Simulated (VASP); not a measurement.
# BaWO4 (I4_1/a) in VASP: single point with PBEsol

Aim: the single point of BaWO4 with PBEsol.

Program: VASP 6.6.1. These are calculated values, not measurements. Logs are shortened: lines on timing, memory, paths and dates and some standing lists are left out, and cuts for length are marked.

## (1) The cell of the first run

It takes space group I4_1/a (No. 88, tetragonal). The conventional cell has a = 5.606 Å, b = 5.606 Å, c = 12.553 Å, α = 90.00°, β = 90.00°, γ = 90.00°. Within 3.6 Å of Ba (site symmetry -4) lie 8 O at 2.71 to 2.76 Å. Within 2.4 Å of W (site symmetry -4) lie 4 O at 1.79 Å. O (site symmetry 1) has 1 W at 1.79 Å within 2.4 Å.

## (2) Single point, PBEsol

File INCAR:

```
PREC     = Accurate       # precision mode
ENCUT    = 520            # plane-wave cutoff, eV
EDIFF    = 1E-6           # SCF threshold, eV
ISMEAR   = 0              # smearing method
SIGMA    = 0.01           # smearing width, eV
LREAL    = F              # projectors in reciprocal space
LASPH    = T              # aspherical terms in the spheres
NELM     = 100            # most SCF steps
ALGO     = Normal         # electronic algorithm
ISIF     = 2              # what is computed and relaxed
LWAVE    = F              # write WAVECAR
LCHARG   = F              # write CHGCAR
GGA      = PS             # functional
NBANDS   = 60             # bands
```

File KPOINTS:

```
Automatic mesh
0
Gamma
  6 6 6
```

File POSCAR:

```
BaWO4
1.0
   -2.8031530052      2.8031530052      6.2765649124
    2.8031530052     -2.8031530052      6.2765649124
    2.8031530052      2.8031530052     -6.2765649124
Ba W O
2 2 8
Direct
    0.2500000000      0.7500000000      0.5000000000
    0.5000000000      0.5000000000      0.0000000000
    0.7500000000      0.2500000000      0.5000000000
    0.0000000000      0.0000000000      0.0000000000
    0.1517467727      0.0488464632      0.3595764175
    0.6892700457      0.7921703553      0.6404235825
    0.0607299543      0.4578296447      0.8595764175
    0.5421703553      0.4017467727      0.6029003096
    0.2078296447      0.8482532273      0.8970996904
    0.9511535368      0.3107299543      0.1029003096
    0.7988464632      0.9392700457      0.3970996904
    0.5982532273      0.2011535368      0.1404235825
```

Potentials or basis: VASP PAW PBE potentials, release 64 (Ba_sv, W_sv, O).

The run is started by

```
cat potpaw_PBE.64/Ba_sv/POTCAR potpaw_PBE.64/W_sv/POTCAR potpaw_PBE.64/O/POTCAR > POTCAR
mpirun -np 1 vasp_std > vasp.out
```

OUTCAR:

```text
PREC = Accurate
   ENCUT = 520
   EDIFF = 1E-6
   ISMEAR = 0
   LREAL = F
   LASPH = T
   NELM = 100
   ISIF = 2
   GGA = PS

 ion  position               nearest neighbor table
   1  0.250  0.750  0.500-   9 2.71   5 2.71  10 2.71   6 2.71  11 2.76   7 2.76  12 2.76   8 2.76
                             3 3.96   3 3.96   3 3.96   3 3.96   2 4.21   2 4.21   2 4.21   2 4.21
   2  0.500  0.500  0.000-   8 2.71  12 2.71  11 2.71   7 2.71   6 2.76  10 2.76   5 2.76   9 2.76
                             4 3.96   4 3.96   4 3.96   4 3.96   1 4.21   1 4.21   1 4.21   1 4.21
   3  0.750  0.250  0.500-  11 1.79   7 1.79   8 1.79  12 1.79   1 3.96   1 3.96   1 3.96   1 3.96

   4  0.000  0.000  0.000-  10 1.79   6 1.79   9 1.79   5 1.79   2 3.96   2 3.96   2 3.96   2 3.96

   5  0.152  0.049  0.360-   4 1.79   1 2.71   2 2.76
   6  0.689  0.792  0.640-   4 1.79   1 2.71   2 2.76
   7  0.061  0.458  0.860-   3 1.79   2 2.71   1 2.76
   8  0.542  0.402  0.603-   3 1.79   2 2.71   1 2.76
   9  0.208  0.848  0.897-   4 1.79   1 2.71   2 2.76
  10  0.951  0.311  0.103-   4 1.79   1 2.71   2 2.76
  11  0.799  0.939  0.397-   3 1.79   2 2.71   1 2.76
  12  0.598  0.201  0.140-   3 1.79   2 2.71   1 2.76

  LATTYP: Found a body centered tetragonal cell.
 ALAT       =     5.6063060104
 C/A-ratio  =     2.2391089251

  Lattice vectors:

 A1 = (  -2.8031530052,   2.8031530052,   6.2765649124)
 A2 = (   2.8031530052,  -2.8031530052,   6.2765649124)
 A3 = (   2.8031530052,   2.8031530052,  -6.2765649124)

Analysis of symmetry for initial positions (statically):
=====================================================================
 Subroutine PRICEL returns:
 Original cell was already a primitive cell.

 Routine SETGRP: Setting up the symmetry group for a
 body centered tetragonal supercell.

 Subroutine GETGRP returns: Found  8 space group operations
 (whereof  4 operations were pure point group operations)
 out of a pool of 16 trial point group operations.

The static configuration has the point symmetry S_4 .
 The point group associated with its full space group is C_4h.

Analysis of symmetry for dynamics (positions and initial velocities):
=====================================================================
 Subroutine PRICEL returns:
 Original cell was already a primitive cell.

 Routine SETGRP: Setting up the symmetry group for a
 body centered tetragonal supercell.

 Subroutine GETGRP returns: Found  8 space group operations
 (whereof  4 operations were pure point group operations)
 out of a pool of 16 trial point group operations.

The dynamic configuration has the point symmetry S_4 .
 The point group associated with its full space group is C_4h.

 Subroutine INISYM returns: Found  8 space group operations
 (whereof  4 operations are pure point group operations),
 and found     1 'primitive' translations

----------------------------------------------------------------------------------------

                                     Primitive cell

  volume of cell :     197.2766

  direct lattice vectors                    reciprocal lattice vectors
    -2.803153005  2.803153005  6.276564912     0.000000000  0.178370570  0.079661408
     2.803153005 -2.803153005  6.276564912     0.178370570  0.000000000  0.079661408
     2.803153005  2.803153005 -6.276564912     0.178370570  0.178370570  0.000000000

  length of vectors
     7.423651436  7.423651436  7.423651436     0.195350967  0.195350967  0.252254080

  position of ions in fractional coordinates (direct lattice)
     0.250000000  0.750000000  0.500000000
     0.500000000  0.500000000  0.000000000
     0.750000000  0.250000000  0.500000000
     0.000000000  0.000000000  0.000000000
     0.151746773  0.048846463  0.359576418
     0.689270046  0.792170355  0.640423582
     0.060729954  0.457829645  0.859576418
     0.542170355  0.401746773  0.602900310
     0.207829645  0.848253227  0.897099690
     0.951153537  0.310729954  0.102900310
     0.798846463  0.939270046  0.397099690
     0.598253227  0.201153537  0.140423582

  ion indices of the primitive-cell ions
   primitive index   ion index
                 1           1
                 2           2
                 3           3
                 4           4
                 5           5
                 6           6
                 7           7
                 8           8
                 9           9
                10          10
                11          11
                12          12

----------------------------------------------------------------------------------------

 KPOINTS: Automatic mesh

Automatic generation of k-mesh.
 Grid dimensions read from file:
 generate k-points for:    6    6    6

 Generating k-lattice:

  Cartesian coordinates                     Fractional coordinates (reciprocal lattice)
     0.000000000  0.029728428  0.013276901     0.166666667  0.000000000 -0.000000000
     0.029728428  0.000000000  0.013276901     0.000000000  0.166666667 -0.000000000
     0.029728428  0.029728428  0.000000000     0.000000000  0.000000000  0.166666667

  Length of vectors
     0.032558494  0.032558494  0.042042347

  Shift w.r.t. Gamma in fractional coordinates (k-lattice)
     0.000000000  0.000000000  0.000000000

 Subroutine IBZKPT returns following result:
 ===========================================

 Found     36 irreducible k-points:

 Following reciprocal coordinates:
            Coordinates               Weight
  0.000000  0.000000  0.000000      1.000000
  0.166667 -0.000000  0.000000      8.000000
  0.333333 -0.000000  0.000000      8.000000
  0.500000 -0.000000  0.000000      4.000000
  0.166667  0.166667  0.000000      8.000000
  0.333333  0.166667  0.000000      8.000000
[... 16 lines left out ...]
  0.333333 -0.333333  0.166667      4.000000
 -0.166667  0.333333  0.166667      8.000000
 [... further k-points ...]
   k-points           NKPTS =     36   k-points in BZ     NKDIM =     36   number of bands    NBANDS=     60
   number of dos      NEDOS =    301   number of ions     NIONS =     12
   total plane-waves  NPLWV = 175616
   dimension x,y,z NGX =    56 NGY =   56 NGZ =   56
   dimension x,y,z NGXF=   112 NGYF=  112 NGZF=  112
   ions per type =               2   2   8
   NGX,Y,Z   is equivalent  to a cutoff of  12.54, 12.54, 12.54 a.u.
   NGXF,Y,Z  is equivalent  to a cutoff of  25.08, 25.08, 25.08 a.u.
 SYSTEM =  unknown system
   PREC   = accura    normal or accurate (medium, high low for compatibility)
   ISTART =      0    job   : 0-new  1-cont  2-samecut
   ICHARG =      2    charge: 1-file 2-atom 10-const
   ISPIN  =      1    spin polarized calculation?
   LNONCOLLINEAR =      F non collinear calculations
   LSORBIT =      F    spin-orbit coupling
   LASPH  =      T    aspherical Exc in radial PAW
   ENCUT  =  520.0 eV  38.22 Ry    6.18 a.u.  13.80 13.80 13.80*2*pi/ulx,y,z
   NELM   =    100;   NELMIN=  2; NELMDL= -5     # of ELM steps
   EDIFF  = 0.1E-05   stopping-criterion for ELM
   LREAL  =      F    real-space projection
   EDIFFG = 0.1E-04   stopping-criterion for IOM
   NSW    =      0    number of steps for IOM
   IBRION =     -1    ionic relax: 0-MD 1-quasi-New 2-CG
   NFREE  =      0    steps in history (QN), initial steepest desc. (CG)
   ISIF   =      2    stress and relaxation
   ISYM   =      2    0-nonsym 1-usesym 2-fastsym
   POTIM  = 0.5000    time-step for ionic-motion
   TEBEG  =    0.0;   TEEND  =   0.0 temperature during run
   PSTRESS=    0.0 pullay stress
   NELECT =      96.0000    total number of electrons
   NUPDOWN=      -1.0000    fix difference up-down
   EMIN   =  10.00;   EMAX   =-10.00  energy-range for DOS
   EFERMI =   0.00;   METHOD = LEGACY
   ISMEAR =     0;   SIGMA  =   0.01  broadening in eV -4-tet -1-fermi 0-gaus
   EFERMI_NEDOS =   21; number of points for ismear=-14 and -15
   IALGO  =     38    algorithm
   IMIX   =      4    mixing-type and parameters
     AMIX     =   0.40;   BMIX     =  1.00
     AMIX_MAG =   1.60;   BMIX_MAG =  1.00
  volume/ion in A,a.u.               =      16.44       110.94
  Fermi-wavevector in a.u.,A,eV,Ry     =   1.287676  2.433355 22.559959  1.658110
  Thomas-Fermi vector in A             =   2.419676
   LORBIT       =      0    0 simple, 1 ext, 2 COOP (PROOUT), +10 PAW based schemes
   GGA     = PS    functional components
   LHFCALC =     F    Hartree Fock is set to
   AEXX    =    0.0000 exact exchange contribution
   IVDW    =     0    specifies the selected vdW correction
   LEPSILON=     F    determine dielectric tensor
   LRPA    =     F    only Hartree local field effects (RPA)
 non-spin polarized calculation
 Gauss-broadening in eV      SIGMA  =   0.01
  energy-cutoff  :      520.00
  volume of cell :      197.28
 maximum number of plane-waves:      5331
   NGX = 27   NGY = 27   NGZ = 27

 number of electron      95.9999996 magnetization

 Free energy of the ion-electron system (eV)
  ---------------------------------------------------
  ext. energy  EPLUGINS =         0.00000000
  ---------------------------------------------------
  free energy    TOTEN  =      -105.11542993 eV

  energy without entropy =     -105.11542993  energy(sigma->0) =     -105.11542993

 E-fermi :   0.7857     XC(G=0):  -9.9504

 val. band max:        0.7207717152   @ k =   0.0000   0.0000   0.0000
 cond. band min:       5.4062122418   @ k =   0.5000   0.5000   0.5000
 fundamental gap:      4.6854405266
 Fermi energy:         0.7857407673

 k-point     1 :       0.0000    0.0000    0.0000
  band No.  band energies     occupation
      1     -72.4033      2.00000
      2     -72.4032      2.00000
      3     -36.8618      2.00000
      4     -36.8618      2.00000
      5     -36.8599      2.00000
      6     -36.8599      2.00000
[... 52 lines left out ...]
     59       7.8248      0.00000
     60       8.2277      0.00000

 k-point     2 :       0.1667   -0.0000    0.0000
  band No.  band energies     occupation
      1     -72.4033      2.00000
      2     -72.4032      2.00000
      3     -36.8621      2.00000
      4     -36.8619      2.00000
      5     -36.8601      2.00000
      6     -36.8597      2.00000
[... 52 lines left out ...]
     59       8.0957      0.00000
     60       8.2601      0.00000

 k-point     3 :       0.3333   -0.0000    0.0000
  band No.  band energies     occupation
      1     -72.4033      2.00000
      2     -72.4032      2.00000
      3     -36.8624      2.00000
      4     -36.8619      2.00000
      5     -36.8605      2.00000
      6     -36.8594      2.00000
[... 1312 lines left out ...]
     59       8.0841      0.00000
     60       8.3070      0.00000

 k-point    24 :      -0.1667    0.3333    0.1667
  band No.  band energies     occupation
      1     -72.4033      2.00000
      2     -72.4032      2.00000
      3     -36.8625      2.00000
      4     -36.8620      2.00000
      5     -36.8606      2.00000
      6     -36.8592      2.00000
[... 52 lines left out ...]
     59       7.9782      0.00000
     60       8.1404      0.00000

 [... further k-points ...]
[... 5 lines left out ...]
  --------------------------------------------------------------------------------------
  -------------------------------------------------------------------------------------
  Total        2.7756430      2.7756430      2.7535234      0.0000001      0.0000000      0.0000000
  in kB       22.5423173     22.5423173     22.3626737      0.0000008      0.0000000      0.0000000
  external PRESSURE =      22.4824361 kB  Pullay stress =       0.0000000 kB

 VOLUME and BASIS-vectors are now :
 -----------------------------------------------------------------------------
  energy-cutoff  :      520.00
  volume of cell :      197.28
      direct lattice vectors                 reciprocal lattice vectors
    -2.803153005  2.803153005  6.276564912     0.000000000  0.178370570  0.079661408
     2.803153005 -2.803153005  6.276564912     0.178370570  0.000000000  0.079661408
     2.803153005  2.803153005 -6.276564912     0.178370570  0.178370570  0.000000000

 POSITION                                       TOTAL-FORCE (eV/Angst)
 -----------------------------------------------------------------------------------
      2.80315      0.00000      3.13828         0.000000      0.000000     -0.000000
      0.00000      0.00000      6.27656        -0.000000      0.000000     -0.000000
      0.00000      2.80315      3.13828        -0.000000      0.000000     -0.000000
      0.00000      0.00000      0.00000         0.000000      0.000000     -0.000000
      0.71950      1.29639     -0.99787         0.147632      0.245412     -0.205558
      2.08365      1.50676      5.27870        -0.147632     -0.245412     -0.205558
      3.52266      1.29639     -2.14041         0.147632      0.245412      0.205558
      1.29639      2.08365      2.14041         0.245412     -0.147632     -0.205558
      4.30991      0.71950      0.99787        -0.245412      0.147632      0.205558
     -1.50676      2.08365      7.27443         0.245412     -0.147632      0.205558
      1.50676      0.71950      8.41698        -0.245412      0.147632     -0.205558
     -0.71950      1.50676      4.13615        -0.147632     -0.245412      0.205558
 -----------------------------------------------------------------------------------
    total drift:                               -0.000000     -0.000000      0.000000

  FREE ENERGIE OF THE ION-ELECTRON SYSTEM (eV)
  ---------------------------------------------------
  free  energy   TOTEN  =      -105.1154299299 eV

  energy  without entropy=     -105.1154299299  energy(sigma->0) =     -105.11542993
```

It took 7.4 min on 1 thread of Intel Xeon 6975P-C (Granite Rapids), shared host; peak memory 0.63 GiB.

Results:

| Property | Result |
| --- | --- |
| Free energy | -105.1154 eV |
| Pressure | 2.2 GPa |
| Largest force | 0.353 eV/Å |
| Band gap on the k mesh | 4.69 eV (least direct gap 4.73 eV) |

Forces on the atoms (eV/Å):
```
Ba   0.000  0.000  0.000
Ba   0.000  0.000  0.000
W    0.000  0.000  0.000
W    0.000  0.000  0.000
O    0.148  0.245 -0.206
O   -0.148 -0.245 -0.206
O    0.148  0.245  0.206
O    0.245 -0.148 -0.206
O   -0.245  0.148  0.206
O    0.245 -0.148  0.206
O   -0.245  0.148 -0.206
O   -0.148 -0.245  0.206
```

Caveat: the PAW data sets were made with another functional, which shifts forces and pressure a little; spin-orbit coupling is left out, which moves the levels of the heavy elements.
